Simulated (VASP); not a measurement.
Ba2NF, 4 atoms in the cell. It takes space group R-3m (No. 166, trigonal). The conventional cell has a = 4.022 Å, b = 4.022 Å, c = 20.025 Å, α = 90.00°, β = 90.00°, γ = 120.00°. Ba (site symmetry 3m) is surrounded by 3 N at 2.77 Å and 3 F at 2.95 Å. Around F (site symmetry -3m) lie 6 Ba at 2.95 Å. N (site symmetry -3m) is surrounded by 6 Ba at 2.77 Å. The cell comes from a database or a generator and needn't be the stable form of this composition.

- Program: VASP 6.6.1
- Task: relaxation of cell and atoms
- Functional: SCAN
- Potentials or basis: VASP PAW PBE potentials, release 64 (Ba_sv, F, N)
- Cutoff: 600 eV
- k mesh: 6 × 6 × 6
- Occupations: gaussian, width 0.05 eV
- Spin: no spin polarisation
- Further INCAR settings: ALGO = Normal; EDIFF = 1e-07; IBRION = 2; EDIFFG = -0.01; NSW = 40; ISIF = 3

Potentials or basis: VASP PAW PBE potentials, release 64 (Ba_sv, F, N).

The run is started by

```bash
$ cat potpaw_PBE.64/Ba_sv/POTCAR potpaw_PBE.64/F/POTCAR potpaw_PBE.64/N/POTCAR > POTCAR
$ mpirun -np 1 vasp_std > vasp.out
```

Hardware: 1 thread of Intel(R) Xeon(R) Platinum 8375C CPU @ 2.90GHz (Ice Lake), with other jobs on the host.

Question: Estimate the wall time of this run.

Answer: It took 57 min on 1 thread of Intel(R) Xeon(R) Platinum 8375C CPU @ 2.90GHz (Ice Lake) (shared host), peak memory 0.56 GiB. Counts: scf iterations 68, k points 32, ion steps 5.
